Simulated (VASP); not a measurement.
# ScPd (Pm-3m) in VASP: single point with r2SCAN

Aim: the single point of ScPd with r2SCAN.

Program: VASP 6.6.1. These are calculated values, not measurements. Logs are shortened: lines on timing, memory, paths and dates and some standing lists are left out, and cuts for length are marked.

### Step 1. The cell of the first run

The structure is cubic, space group Pm-3m (No. 221). Conventional cell: a = 3.268 Å, b = 3.268 Å, c = 3.268 Å, α = 90.00°, β = 90.00°, γ = 90.00°. Sc (site symmetry m-3m) has 8 Pd at 2.83 Å and 6 Sc at 3.27 Å within 3.7 Å. Pd (site symmetry m-3m) has 8 Sc at 2.83 Å and 6 Pd at 3.27 Å within 3.7 Å.

### Step 2. Single point, r2SCAN

Input file POSCAR:

```
ScPd
1.0
    3.2676287369      0.0000000000      0.0000000000
    0.0000000000      3.2676287369      0.0000000000
    0.0000000000      0.0000000000      3.2676287369
Sc Pd
1 1
Direct
    0.5000000000      0.5000000000      0.5000000000
    0.0000000000      0.0000000000      0.0000000000
```

Input file INCAR.step1:

```
SYSTEM = ScPd
ALGO = Normal ; EDIFF = 1E-5
ENCUT = 550 ; GGA = PE
GGA_COMPAT = .FALSE. ; ISMEAR = 0
LASPH = .TRUE. ; LCHARG = .FALSE.
LREAL = .FALSE. ; LWAVE = .TRUE.
NBANDS = 18 ; NELM = 120
PREC = Accurate ; SIGMA = 0.1
```

Input file INCAR.step2:

```
SYSTEM = ScPd
ALGO = Normal ; EDIFF = 1E-6
ENCUT = 550 ; GGA_COMPAT = .FALSE.
ISIF = 2 ; ISMEAR = 0
ISTART = 1 ; LASPH = .TRUE.
LCHARG = .FALSE. ; LMIXTAU = .TRUE.
LREAL = .FALSE. ; LWAVE = .FALSE.
METAGGA = R2SCAN ; NBANDS = 18
NELM = 120 ; PREC = Accurate
SIGMA = 0.1
```

Input file KPOINTS:

```
k-points
0
G
  12 12 12
  0 0 0
```

Potentials or basis: VASP PAW PBE potentials, release 64 (Sc_sv, Pd).

The run is started by

```bash
$ cat potpaw_PBE.64/Sc_sv/POTCAR potpaw_PBE.64/Pd/POTCAR > POTCAR
$ cp INCAR.step1 INCAR
$ mpirun -np 1 vasp_std > vasp.out
$ cp INCAR.step2 INCAR
$ mpirun -np 1 vasp_std > vasp.out
```

OUTCAR:

```text
SYSTEM = ScPd
   EDIFF = 1E-6
   ENCUT = 550
   ISIF = 2
   ISMEAR = 0
   ISTART = 1
   LASPH = .TRUE.
   LREAL = .FALSE.
   METAGGA = R2SCAN
   NELM = 120
   PREC = Accurate

 ion  position               nearest neighbor table
   1  0.500  0.500  0.500-   2 2.83   2 2.83   2 2.83   2 2.83   2 2.83   2 2.83   2 2.83   2 2.83

   2  0.000  0.000  0.000-   1 2.83   1 2.83   1 2.83   1 2.83   1 2.83   1 2.83   1 2.83   1 2.83

  LATTYP: Found a simple cubic cell.
 ALAT       =     3.2676287369

  Lattice vectors:

 A1 = (   3.2676287369,   0.0000000000,   0.0000000000)
 A2 = (   0.0000000000,   3.2676287369,   0.0000000000)
 A3 = (   0.0000000000,   0.0000000000,   3.2676287369)

Analysis of symmetry for initial positions (statically):
=====================================================================
 Subroutine PRICEL returns:
 Original cell was already a primitive cell.

 Routine SETGRP: Setting up the symmetry group for a
 simple cubic supercell.

 Subroutine GETGRP returns: Found 48 space group operations
 (whereof 48 operations were pure point group operations)
 out of a pool of 48 trial point group operations.

The static configuration has the point symmetry O_h .

Analysis of symmetry for dynamics (positions and initial velocities):
=====================================================================
 Subroutine PRICEL returns:
 Original cell was already a primitive cell.

 Routine SETGRP: Setting up the symmetry group for a
 simple cubic supercell.

 Subroutine GETGRP returns: Found 48 space group operations
 (whereof 48 operations were pure point group operations)
 out of a pool of 48 trial point group operations.

The dynamic configuration has the point symmetry O_h .

 Subroutine INISYM returns: Found 48 space group operations
 (whereof 48 operations are pure point group operations),
 and found     1 'primitive' translations

----------------------------------------------------------------------------------------

                                     Primitive cell

  volume of cell :      34.8898

  direct lattice vectors                    reciprocal lattice vectors
     3.267628737  0.000000000  0.000000000     0.306032319  0.000000000  0.000000000
     0.000000000  3.267628737  0.000000000     0.000000000  0.306032319  0.000000000
     0.000000000  0.000000000  3.267628737     0.000000000  0.000000000  0.306032319

  length of vectors
     3.267628737  3.267628737  3.267628737     0.306032319  0.306032319  0.306032319

  position of ions in fractional coordinates (direct lattice)
     0.500000000  0.500000000  0.500000000
     0.000000000  0.000000000  0.000000000

  ion indices of the primitive-cell ions
   primitive index   ion index
                 1           1
                 2           2

----------------------------------------------------------------------------------------

 KPOINTS: k-points

Automatic generation of k-mesh.
 Grid dimensions read from file:
 generate k-points for:   12   12   12

 Generating k-lattice:

  Cartesian coordinates                     Fractional coordinates (reciprocal lattice)
     0.025502693  0.000000000  0.000000000     0.083333333  0.000000000  0.000000000
     0.000000000  0.025502693  0.000000000     0.000000000  0.083333333  0.000000000
     0.000000000  0.000000000  0.025502693     0.000000000  0.000000000  0.083333333

  Length of vectors
     0.025502693  0.025502693  0.025502693

  Shift w.r.t. Gamma in fractional coordinates (k-lattice)
     0.000000000  0.000000000  0.000000000

 Subroutine IBZKPT returns following result:
 ===========================================

 Found     84 irreducible k-points:

 Following reciprocal coordinates:
            Coordinates               Weight
  0.000000  0.000000  0.000000      1.000000
  0.083333  0.000000  0.000000      6.000000
  0.166667  0.000000  0.000000      6.000000
  0.250000  0.000000  0.000000      6.000000
  0.333333  0.000000  0.000000      6.000000
  0.416667  0.000000  0.000000      6.000000
[... 16 lines left out ...]
  0.333333  0.333333  0.000000     12.000000
  0.416667  0.333333  0.000000     24.000000
 [... further k-points ...]
   k-points           NKPTS =     84   k-points in BZ     NKDIM =     84   number of bands    NBANDS=     18
   number of dos      NEDOS =    301   number of ions     NIONS =      2
   total plane-waves  NPLWV =  21952
   dimension x,y,z NGX =    28 NGY =   28 NGZ =   28
   dimension x,y,z NGXF=    56 NGYF=   56 NGZF=   56
   ions per type =               1   1
   NGX,Y,Z   is equivalent  to a cutoff of  14.25, 14.25, 14.25 a.u.
   NGXF,Y,Z  is equivalent  to a cutoff of  28.49, 28.49, 28.49 a.u.
 SYSTEM =  ScPd
   PREC   = accura    normal or accurate (medium, high low for compatibility)
   ISTART =      1    job   : 0-new  1-cont  2-samecut
   ICHARG =      0    charge: 1-file 2-atom 10-const
   ISPIN  =      1    spin polarized calculation?
   LNONCOLLINEAR =      F non collinear calculations
   LSORBIT =      F    spin-orbit coupling
   LASPH  =      T    aspherical Exc in radial PAW
   ENCUT  =  550.0 eV  40.42 Ry    6.36 a.u.   6.25  6.25  6.25*2*pi/ulx,y,z
   NELM   =    120;   NELMIN=  2; NELMDL=  0     # of ELM steps
   EDIFF  = 0.1E-05   stopping-criterion for ELM
   LREAL  =      F    real-space projection
   EDIFFG = 0.1E-04   stopping-criterion for IOM
   NSW    =      0    number of steps for IOM
   IBRION =     -1    ionic relax: 0-MD 1-quasi-New 2-CG
   NFREE  =      0    steps in history (QN), initial steepest desc. (CG)
   ISIF   =      2    stress and relaxation
   ISYM   =      2    0-nonsym 1-usesym 2-fastsym
   POTIM  = 0.5000    time-step for ionic-motion
   TEBEG  =    0.0;   TEEND  =   0.0 temperature during run
   PSTRESS=    0.0 pullay stress
   NELECT =      21.0000    total number of electrons
   NUPDOWN=      -1.0000    fix difference up-down
   EMIN   =  10.00;   EMAX   =-10.00  energy-range for DOS
   EFERMI =   0.00;   METHOD = LEGACY
   ISMEAR =     0;   SIGMA  =   0.10  broadening in eV -4-tet -1-fermi 0-gaus
   EFERMI_NEDOS =   21; number of points for ismear=-14 and -15
   IALGO  =     38    algorithm
   IMIX   =      4    mixing-type and parameters
     AMIX     =   0.40;   BMIX     =  1.00
     AMIX_MAG =   1.60;   BMIX_MAG =  1.00
  volume/ion in A,a.u.               =      17.44       117.72
  Fermi-wavevector in a.u.,A,eV,Ry     =   1.382235  2.612045 25.994932  1.910574
  Thomas-Fermi vector in A             =   2.506945
   LORBIT       =      0    0 simple, 1 ext, 2 COOP (PROOUT), +10 PAW based schemes
   METAGGA = R2SCAN    functional components
   LHFCALC =     F    Hartree Fock is set to
   AEXX    =    0.0000 exact exchange contribution
   IVDW    =     0    specifies the selected vdW correction
   LEPSILON=     F    determine dielectric tensor
   LRPA    =     F    only Hartree local field effects (RPA)
 non-spin polarized calculation
 Gauss-broadening in eV      SIGMA  =   0.10
  energy-cutoff  :      550.00
  volume of cell :       34.89
 maximum number of plane-waves:      1064
 NGX is ok and might be reduce to    28
   NGX = 13   NGY = 13   NGZ = 13

 number of electron      21.0000005 magnetization

 Free energy of the ion-electron system (eV)
  ---------------------------------------------------
  ext. energy  EPLUGINS =         0.00000000
  ---------------------------------------------------
  free energy    TOTEN  =       -36.15418542 eV

  energy without entropy =      -36.14787438  energy(sigma->0) =      -36.15102990

 E-fermi :   7.6252     XC(G=0): -12.7028

 val. band max:        7.5859865438   @ k =   0.4167   0.3333   0.2500
 cond. band min:       7.6351927878   @ k =   0.5000   0.4167   0.2500
 fundamental gap:      0.0492062440
 Fermi energy:         7.6251870489

 k-point     1 :       0.0000    0.0000    0.0000
  band No.  band energies     occupation
      1     -44.3834      2.00000
      2     -21.9382      2.00000
      3     -21.9382      2.00000
      4     -21.9382      2.00000
      5       0.4101      2.00000
      6       2.5808      2.00000
[... 10 lines left out ...]
     17      15.6703      0.00000
     18      15.6703      0.00000

 k-point     2 :       0.0833    0.0000    0.0000
  band No.  band energies     occupation
      1     -44.3819      2.00000
      2     -21.9541      2.00000
      3     -21.9372      2.00000
      4     -21.9372      2.00000
      5       0.5370      2.00000
      6       2.6225      2.00000
[... 10 lines left out ...]
     17      16.0363      0.00000
     18      16.0363      0.00000

 k-point     3 :       0.1667    0.0000    0.0000
  band No.  band energies     occupation
      1     -44.3779      2.00000
      2     -21.9974      2.00000
      3     -21.9346      2.00000
      4     -21.9346      2.00000
      5       0.9050      2.00000
      6       2.7411      2.00000
[... 10 lines left out ...]
     17      16.9706      0.00000
     18      16.9706      0.00000

 k-point     4 :       0.2500    0.0000    0.0000
  band No.  band energies     occupation
      1     -44.3725      2.00000
      2     -22.0560      2.00000
      3     -21.9311      2.00000
      4     -21.9311      2.00000
      5       1.4676      2.00000
      6       2.9160      2.00000
[... 10 lines left out ...]
     17      18.2344      0.00000
     18      18.2344      0.00000

 k-point     5 :       0.3333    0.0000    0.0000
  band No.  band energies     occupation
      1     -44.3670      2.00000
      2     -22.1141      2.00000
      3     -21.9275      2.00000
      4     -21.9275      2.00000
      5       2.1130      2.00000
      6       3.1094      2.00000
[... 10 lines left out ...]
     17      19.6839      0.00000
     18      19.6840      0.00000

 k-point     6 :       0.4167    0.0000    0.0000
  band No.  band energies     occupation
      1     -44.3630      2.00000
      2     -22.1562      2.00000
      3     -21.9249      2.00000
      4     -21.9249      2.00000
      5       2.6206      2.00000
      6       3.2663      2.00000
[... 10 lines left out ...]
     17      21.2122      0.00000
     18      21.2122      0.00000

 k-point     7 :       0.5000    0.0000    0.0000
  band No.  band energies     occupation
      1     -44.3615      2.00000
      2     -22.1715      2.00000
      3     -21.9240      2.00000
      4     -21.9240      2.00000
      5       2.7997      2.00000
      6       3.3276      2.00000
[... 10 lines left out ...]
     17      22.3419      0.00000
     18      22.3561      0.00000

 k-point     8 :       0.0833    0.0833    0.0000
  band No.  band energies     occupation
      1     -44.3805      2.00000
      2     -21.9547      2.00000
      3     -21.9513      2.00000
      4     -21.9362      2.00000
      5       0.6616      2.00000
      6       2.6757      2.00000
[... 10 lines left out ...]
     17      15.6399      0.00000
     18      16.3557      0.00000
[... 229 lines left out ...]
     17      15.7086      0.00000
     18      19.6181      0.00000

 k-point    20 :       0.3333    0.2500    0.0000
  band No.  band energies     occupation
      1     -44.3573      2.00000
      2     -22.0972      2.00000
      3     -22.0343      2.00000
      4     -21.9168      2.00000
      5       2.5148      2.00000
      6       3.1469      2.00000
[... 10 lines left out ...]
     17      16.1660      0.00000
     18      20.3987      0.00000

 k-point    21 :       0.4167    0.2500    0.0000
  band No.  band energies     occupation
      1     -44.3536      2.00000
      2     -22.1364      2.00000
      3     -22.0296      2.00000
      4     -21.9133      2.00000
      5       2.7338      2.00000
      6       3.0868      2.00000
[... 10 lines left out ...]
     17      16.9484      0.00000
     18      19.2936      0.00000

 k-point    22 :       0.5000    0.2500    0.0000
  band No.  band energies     occupation
      1     -44.3522      2.00000
      2     -22.1508      2.00000
      3     -22.0278      2.00000
      4     -21.9120      2.00000
      5       2.8338      2.00000
      6       3.0288      2.00000
[... 10 lines left out ...]
     17      17.5160      0.00000
     18      18.6201      0.00000

 k-point    23 :       0.3333    0.3333    0.0000
  band No.  band energies     occupation
      1     -44.3524      2.00000
      2     -22.0929      2.00000
      3     -22.0828      2.00000
      4     -21.9115      2.00000
      5       2.6030      2.00000
      6       2.9964      2.00000
[... 10 lines left out ...]
     17      15.8015      0.00000
     18      19.1339      0.00000

 k-point    24 :       0.4167    0.3333    0.0000
  band No.  band energies     occupation
      1     -44.3488      2.00000
      2     -22.1265      2.00000
      3     -22.0813      2.00000
      4     -21.9075      2.00000
      5       2.6634      2.00000
      6       2.8505      2.00000
[... 10 lines left out ...]
     17      16.0934      0.00000
     18      18.0515      0.00000

 [... further k-points ...]

------------------------ aborting loop because EDIFF is reached ----------------------------------------

  FORCE on cell =-STRESS in cart. coord.  units (eV):
  Direction    XX          YY          ZZ          XY          YZ          ZX
  --------------------------------------------------------------------------------------
  -------------------------------------------------------------------------------------
  Total        0.8377887      0.8377887      0.8377887     -0.0000000     -0.0000000     -0.0000000
  in kB       38.4721952     38.4721952     38.4721952     -0.0000000     -0.0000000     -0.0000000
  external PRESSURE =      38.4721952 kB  Pullay stress =       0.0000000 kB

 VOLUME and BASIS-vectors are now :
 -----------------------------------------------------------------------------
  energy-cutoff  :      550.00
  volume of cell :       34.89
      direct lattice vectors                 reciprocal lattice vectors
     3.267628737  0.000000000  0.000000000     0.306032319  0.000000000  0.000000000
     0.000000000  3.267628737  0.000000000     0.000000000  0.306032319  0.000000000
     0.000000000  0.000000000  3.267628737     0.000000000  0.000000000  0.306032319

 POSITION                                       TOTAL-FORCE (eV/Angst)
 -----------------------------------------------------------------------------------
      1.63381      1.63381      1.63381         0.000000      0.000000      0.000000
      0.00000      0.00000      0.00000         0.000000      0.000000      0.000000
 -----------------------------------------------------------------------------------
    total drift:                               -0.000000      0.000000      0.000000

  FREE ENERGIE OF THE ION-ELECTRON SYSTEM (eV)
  ---------------------------------------------------
  free  energy   TOTEN  =       -36.1541854198 eV

  energy  without entropy=      -36.1478743803  energy(sigma->0) =      -36.15102990
```

Wall time 3.2 min (1 thread of Intel Xeon (Emerald Rapids), shared host); peak memory 0.21 GiB.

What came out:

```
Free energy            : -36.1542 eV
Pressure               : 3.8 GPa
Band gap on the k mesh : zero (an odd number of electrons rules out a gap without spin polarisation)
```

Levels at points of the mesh, in eV from the Fermi level:
```csv
k point,band 7,band 8,band 9,band 10,band 11,band 12,band 13,band 14
"(0.00, 0.00, 0.00)",-5.04,-3.07,-3.07,-3.07,1.37,1.37,3.49,3.49
"(0.50, 0.00, 0.00)",-3.40,-3.40,-3.16,-2.79,-0.77,0.17,1.46,1.46
"(0.50, 0.50, 0.00)",-3.91,-3.91,-2.12,-0.56,0.57,0.57,1.87,3.31
"(0.50, 0.50, 0.50)",-4.30,-2.07,-2.07,-1.23,-1.23,-1.23,3.97,3.97
```

Caveat: the cell stands under pressure; the PAW data sets were made with another functional, which shifts forces and pressure a little.

The gap in the log of VASP goes by the Fermi energy; the results here count the filled bands.